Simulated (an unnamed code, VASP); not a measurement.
# AlCo in two plane-wave programs

Wanted: the spread between two codes on one cell, functional and k mesh. The cell is taken from a series of runs on this material, whose earlier steps may have relaxed, scaled, displaced or heated it; both programs get it as it stands.

Main program and level: unnamed code; plane waves, with VASP 6.6.1 beside it; LDA.

**1. Starting point**

The structure is tetragonal, space group P4/mmm (No. 123). The conventional cell has a = 2.818 Å, b = 2.818 Å, c = 2.710 Å, α = 90.00°, β = 90.00°, γ = 90.00°. Nearest to Al lie 8 Co at 2.41 Å. Co has 8 Al at 2.41 Å nearest. Farther neighbours are not listed.

**2. VASP: zone-centre phonons, LDA**

Second derivatives magnify differences that forces hide, and they need a tight electronic threshold.

Lines of VASP's logs that name or quote its potential files are left out.

Contents of INCAR:

```
SYSTEM = AlCo
PREC = Accurate
ENCUT = 600
EDIFF = 1E-08
NELM = 120
ISMEAR = 1
SIGMA = 0.2
LREAL = .FALSE.
ALGO = Normal
GGA = PW92
NBANDS = 12
LASPH = .TRUE.
LORBIT = 11
LWAVE = .FALSE.
LCHARG = .FALSE.
ISIF = 2
IBRION = 8
GGA_COMPAT = .FALSE.
KPAR = 2
```

Contents of POSCAR:

```
AlCo
1.0
    2.8179449259      0.0000000000      0.0000000000
    0.0000000000      2.8179449259      0.0000000000
    0.0000000000      0.0000000000      2.7095341850
Al Co
1 1
Direct
    0.0000000000      0.0000000000      0.0000000000
    0.5000000000      0.5000000000      0.5000000000
```

Contents of KPOINTS:

```
Automatic mesh
0
Gamma
16 16 16
0 0 0
```

Potentials, in the order of the species: Al and Co (LDA family, release 64).

The run is started by

```console
> mpirun -np 2 vasp_std
```

Numbers of over 12 decimals in the logs are rounded to 6 here.

The log of the run:

```text
[banner, memory and clock lines left out]
running    2 mpi-ranks, on    1 nodes
 distrk:  each k-point on    1 cores,    2 groups
 distr:  one band on    1 cores,    1 groups

 POSCAR found type information on POSCAR AlCo
 POSCAR found :  2 types and       2 ions
|                                                                             |
|               ----> ADVICE to this user running VASP <----                  |
|                                                                             |
|     You enforced a specific xc type in the INCAR file but a different       |
|     [... a line on the potential file left out ...]
|     I HOPE YOU KNOW WHAT YOU ARE DOING!                                     |
|                                                                             |

 LDA part: xc-table for (Slater(with rela. corr.)+PW92), standard interpolation
 POSCAR, INCAR and KPOINTS ok, starting setup
 FFT: planning ... GRIDC
 FFT: planning ... GRID_SOFT
 FFT: planning ... GRID
 WAVECAR not read
 entering main loop
       N       E                     dE             d eps       ncg     rms          rms(c)
DAV:   1     0.396322901787E+02    0.39632E+02   -0.59602E+03  9840   0.122E+03
DAV:   2    -0.135323459772E+02   -0.53165E+02   -0.49086E+02  9972   0.195E+02
DAV:   3    -0.153049949902E+02   -0.17726E+01   -0.17569E+01 11712   0.420E+01
DAV:   4    -0.153309971774E+02   -0.26002E-01   -0.25992E-01 10872   0.456E+00
DAV:   5    -0.153317856188E+02   -0.78844E-03   -0.78842E-03 11768   0.874E-01    0.129E+01
DAV:   6    -0.174373948790E+02   -0.21056E+01   -0.53997E+01 10876   0.104E+02    0.159E+01
DAV:   7    -0.137395635378E+02    0.36978E+01   -0.25385E+01 10928   0.667E+01    0.202E+00
DAV:   8    -0.136971051027E+02    0.42458E-01   -0.18340E-01 10612   0.354E+00    0.110E+00
DAV:   9    -0.136829090323E+02    0.14196E-01   -0.20106E-02 13492   0.181E+00    0.285E-01
DAV:  10    -0.136824350091E+02    0.47402E-03   -0.37674E-04 10988   0.162E-01    0.137E-01
DAV:  11    -0.136824194449E+02    0.15564E-04   -0.15527E-05 12360   0.328E-02    0.909E-03
DAV:  12    -0.136824184565E+02    0.98845E-06   -0.17010E-06 12020   0.126E-02    0.640E-03
DAV:  13    -0.136824184076E+02    0.48905E-07   -0.14077E-07 11188   0.307E-03    0.174E-03
DAV:  14    -0.136824184065E+02    0.10352E-08   -0.88454E-09  6836   0.132E-03
   1 F= -.13682418E+02 E0= -.13682259E+02  d E =-.478074E-03
 Linear response reoptimize wavefunctions to high precision
DAV:   1    -0.136824184065E+02    0.47521E-10   -0.12981E-09  8016   0.315E-04
DAV:   2    -0.136824184065E+02   -0.62528E-11   -0.13379E-10  5568   0.132E-04
 Linear response DOF=           4
 Linear response progress:
  Degree of freedom:   1/  4
       N       E                     dE             d eps       ncg     rms          rms(c)
RMM:   1    -0.639633253184E-02   -0.63963E-02    0.18990E-03 38488   0.680E-01
RMM:   2    -0.603116126250E-02    0.36517E-03   -0.41760E-05 25430   0.256E-01    0.655E-02
RMM:   3    -0.600669357528E-02    0.24468E-04   -0.15427E-04 28321   0.977E-02    0.313E-02
RMM:   4    -0.608249075684E-02   -0.75797E-04   -0.52348E-05 28283   0.546E-02    0.624E-03
RMM:   5    -0.608855352712E-02   -0.60628E-05   -0.36555E-06 29090   0.134E-02    0.256E-03
RMM:   6    -0.608977958334E-02   -0.12261E-05   -0.19663E-07 26862   0.446E-03    0.138E-03
RMM:   7    -0.608990588869E-02   -0.12631E-06   -0.33584E-08 26137   0.256E-03    0.551E-04
RMM:   8    -0.608989943971E-02    0.64490E-08   -0.11994E-08 31154   0.734E-04    0.309E-04
 first order change of Fermi-energy   0.14584E-03
 force on displaced ion       1 direction 1 :  -8.606   0.000   0.000
 Linear response progress:
  Degree of freedom:   2/  4
       N       E                     dE             d eps       ncg     rms          rms(c)
RMM:   1    -0.559172444713E-02   -0.55917E-02   -0.47021E-05 21011   0.607E-01
RMM:   2    -0.533812317934E-02    0.25360E-03   -0.97584E-05 14417   0.210E-01    0.574E-02
RMM:   3    -0.532691690136E-02    0.11206E-04   -0.91916E-05 15724   0.765E-02    0.291E-02
RMM:   4    -0.539634593164E-02   -0.69429E-04   -0.41288E-05 15678   0.477E-02    0.545E-03
RMM:   5    -0.540096922068E-02   -0.46233E-05   -0.28204E-06 16153   0.117E-02    0.221E-03
RMM:   6    -0.540245839886E-02   -0.14892E-05   -0.10429E-07 16417   0.249E-03    0.536E-04
RMM:   7    -0.540259090111E-02   -0.13250E-06   -0.11644E-08 15823   0.937E-04    0.468E-04
RMM:   8    -0.540268442072E-02   -0.93520E-07   -0.15188E-09 15124   0.467E-04    0.272E-04
RMM:   9    -0.540280642484E-02   -0.12200E-06   -0.37037E-10 17245   0.167E-04    0.974E-06
RMM:  10    -0.540279807099E-02    0.83539E-08    0.62100E-12 17052   0.475E-05    0.272E-05
 first order change of Fermi-energy   0.40770E-04
 force on displaced ion       1 direction 3 :   0.000   0.000  -8.521
 Linear response progress:
  Degree of freedom:   3/  4
       N       E                     dE             d eps       ncg     rms          rms(c)
RMM:   1    -0.170090116011E+00   -0.17009E+00   -0.10546E-01 25974   0.262E+00
RMM:   2    -0.169704862657E+00    0.38525E-03   -0.28889E-03 26215   0.567E-01    0.164E-01
RMM:   3    -0.169671861860E+00    0.33001E-04   -0.20723E-04 27609   0.118E-01    0.973E-02
RMM:   4    -0.170049475501E+00   -0.37761E-03   -0.17791E-04 29440   0.988E-02    0.747E-03
RMM:   5    -0.170027478176E+00    0.21997E-04   -0.56658E-06 30227   0.230E-02    0.467E-03
RMM:   6    -0.170019541046E+00    0.79371E-05   -0.41619E-07 27233   0.768E-03    0.344E-03
RMM:   7    -0.170001009702E+00    0.18531E-04   -0.99598E-08 27561   0.401E-03    0.367E-04
RMM:   8    -0.169997828049E+00    0.31817E-05   -0.17574E-08 31774   0.107E-03    0.110E-04
RMM:   9    -0.169997369539E+00    0.45851E-06   -0.16330E-09 31230   0.310E-04    0.275E-05
RMM:  10    -0.169997398135E+00   -0.28597E-07   -0.24414E-11 32962   0.856E-05    0.148E-05
RMM:  11    -0.169997381045E+00    0.17091E-07    0.17810E-11 31952   0.296E-05    0.133E-06
RMM:  12    -0.169997368681E+00    0.12364E-07    0.36426E-11 32895   0.141E-05    0.808E-07
RMM:  13    -0.169997370275E+00   -0.15941E-08    0.32808E-11 28838   0.924E-06    0.220E-07
 first order change of Fermi-energy   0.13152E-02
 force on displaced ion       2 direction 1 :  -8.604   0.000   0.000
 Linear response progress:
  Degree of freedom:   4/  4
       N       E                     dE             d eps       ncg     rms          rms(c)
RMM:   1    -0.168723252518E+00   -0.16872E+00   -0.10302E-01 14515   0.263E+00
RMM:   2    -0.168706850615E+00    0.16402E-04   -0.29093E-03 14585   0.554E-01    0.167E-01
RMM:   3    -0.168591167499E+00    0.11568E-03   -0.19777E-04 15315   0.119E-01    0.100E-01
RMM:   4    -0.168910970902E+00   -0.31980E-03   -0.23599E-04 16220   0.115E-01    0.782E-03
RMM:   5    -0.168890770352E+00    0.20201E-04   -0.63906E-06 16621   0.266E-02    0.606E-03
RMM:   6    -0.168880507179E+00    0.10263E-04   -0.35778E-07 15016   0.695E-03    0.463E-03
RMM:   7    -0.168848104747E+00    0.32402E-04   -0.18647E-07 15194   0.497E-03    0.413E-04
RMM:   8    -0.168847144568E+00    0.96018E-06   -0.28421E-08 17255   0.130E-03    0.308E-04
RMM:   9    -0.168849419897E+00   -0.22753E-05   -0.66276E-09 16758   0.697E-04    0.863E-05
RMM:  10    -0.168848716126E+00    0.70377E-06   -0.99185E-10 17589   0.225E-04    0.207E-05
RMM:  11    -0.168848749676E+00   -0.33550E-07   -0.12467E-10 17902   0.518E-05    0.494E-06
RMM:  12    -0.168848788922E+00   -0.39246E-07   -0.12678E-10 17891   0.204E-05    0.136E-06
RMM:  13    -0.168848783554E+00    0.53681E-08   -0.12364E-10 16992   0.110E-05    0.755E-07
 first order change of Fermi-energy   0.25007E-02
 force on displaced ion       2 direction 3 :   0.000   0.000  -8.524
 Linear response finished
```

OUTCAR, selected parts (step 2):

```text
ion  position               nearest neighbor table
   1  0.000  0.000  0.000-   2 2.41   2 2.41   2 2.41   2 2.41   2 2.41   2 2.41   2 2.41   2 2.41

  LATTYP: Found a simple tetragonal cell.
 ALAT       =     2.8179449259
 C/A-ratio  =     0.9615284387

 Subroutine GETGRP returns: Found 16 space group operations
 (whereof 16 operations were pure point group operations)

The static configuration has the point symmetry D_4h.

 Found    405 irreducible k-points:

   k-points           NKPTS =    405   k-points in BZ     NKDIM =    405   number of bands    NBANDS=     12

   dimension x,y,z NGX =    24 NGY =   24 NGZ =   24
   dimension x,y,z NGXF=    48 NGYF=   48 NGZF=   48

   ENCUT  =  600.0 eV  44.10 Ry    6.64 a.u.   5.63  5.63  5.41*2*pi/ulx,y,z

   NELECT =      12.0000    total number of electrons

 k-points in reciprocal lattice and weights: Automatic mesh
   0.00000000  0.00000000  0.00000000       0.000
   0.06250000  0.00000000  0.00000000       0.001
   0.12500000  0.00000000  0.00000000       0.001
   0.18750000  0.00000000  0.00000000       0.001
   0.25000000  0.00000000  0.00000000       0.001
   0.31250000  0.00000000  0.00000000       0.001
   0.37500000  0.00000000  0.00000000       0.001
   0.43750000  0.00000000  0.00000000       0.001
   0.50000000  0.00000000  0.00000000       0.000
[...]
0.50000000  0.43750000  0.50000000       0.001
   0.50000000  0.50000000  0.50000000       0.000

 average (electrostatic) potential at core
       1 -66.4378       2 -76.7950

  Total        0.0248473      0.0248473      1.2496762      0.0000000     -0.0000000      0.0000000
  in kB        1.8502476      1.8502476     93.0568697      0.0000000     -0.0000000      0.0000000
  external PRESSURE =      32.2524550 kB  Pullay stress =       0.0000000 kB

  energy-cutoff  :      600.00
  volume of cell :       21.52
      direct lattice vectors                 reciprocal lattice vectors
     2.817944926  0.000000000  0.000000000     0.354868539  0.000000000  0.000000000
     0.000000000  2.817944926  0.000000000     0.000000000  0.354868539  0.000000000
     0.000000000  0.000000000  2.709534185     0.000000000  0.000000000  0.369067128

 POSITION                                       TOTAL-FORCE (eV/Angst)
 -----------------------------------------------------------------------------------
      0.00000      0.00000      0.00000         0.000000      0.000000      0.000000
      1.40897      1.40897      1.35477         0.000000      0.000000      0.000000
 -----------------------------------------------------------------------------------
    total drift:                                0.000000     -0.000000     -0.000000

 Eigenvectors and eigenvalues of the dynamical matrix
 ----------------------------------------------------

   1 f  =   10.660021 THz    66.978886 2PiTHz  355.580018 cm-1    44.086284 meV
             X         Y         Z           dx          dy          dz
      0.000000  0.000000  0.000000    -0.000000    0.828262   -0.000000
      1.408972  1.408972  1.354767    -0.000000   -0.560342    0.000000

   2 f  =   10.660021 THz    66.978886 2PiTHz  355.580018 cm-1    44.086284 meV
             X         Y         Z           dx          dy          dz
      0.000000  0.000000  0.000000     0.828262   -0.000000   -0.000000
      1.408972  1.408972  1.354767    -0.560342    0.000000    0.000000

   3 f  =   10.608248 THz    66.653589 2PiTHz  353.853070 cm-1    43.872169 meV
             X         Y         Z           dx          dy          dz
      0.000000  0.000000  0.000000    -0.000000   -0.000000   -0.828183
      1.408972  1.408972  1.354767     0.000000    0.000000    0.560457

   4 f/i=    0.000732 THz     0.004601 2PiTHz    0.024425 cm-1     0.003028 meV
             X         Y         Z           dx          dy          dz
      0.000000  0.000000  0.000000    -0.000000    0.560342   -0.000000
      1.408972  1.408972  1.354767    -0.000000    0.828262    0.000000

   5 f/i=    0.000732 THz     0.004601 2PiTHz    0.024425 cm-1     0.003028 meV
             X         Y         Z           dx          dy          dz
      0.000000  0.000000  0.000000     0.560342    0.000000    0.000000
      1.408972  1.408972  1.354767     0.828262   -0.000000    0.000000

   6 f/i=    0.000753 THz     0.004731 2PiTHz    0.025115 cm-1     0.003114 meV
             X         Y         Z           dx          dy          dz
      0.000000  0.000000  0.000000    -0.000000   -0.000000   -0.560457
      1.408972  1.408972  1.354767     0.000000    0.000000   -0.828183

 ELASTIC MODULI CONTR FROM IONIC RELAXATION (kBar)
 Direction    XX          YY          ZZ          XY          YZ          ZX
 --------------------------------------------------------------------------------
 XX           0.0000      0.0000      0.0000      0.0000      0.0000      0.0000
 YY           0.0000      0.0000      0.0000      0.0000      0.0000      0.0000
 ZZ           0.0000      0.0000      0.0000      0.0000      0.0000      0.0000
 XY           0.0000      0.0000      0.0000      0.0000      0.0000      0.0000
 YZ           0.0000      0.0000      0.0000      0.0000      0.0000      0.0000
 ZX           0.0000      0.0000      0.0000      0.0000      0.0000      0.0000
 --------------------------------------------------------------------------------
```

This run has no spin polarisation, so a moment on Co, if there is one, isn't seen.

(Part 1 of 2 ends here.)

[Lines on the potential files, build, host, timing and source positions are cut from VASP's logs without a mark.]

[Logs are printed without paths, hosts, clocks, repeated set-up lines and the standing remarks that a program may print on its own settings, such as how far it seeks lower states.]

[Hosts, paths, dates, database ids (printed as entryN), source tags and the programs' standing remarks are cut or masked in the printed files.]

[VASP runs that did not converge can be left out without a line of their own.]
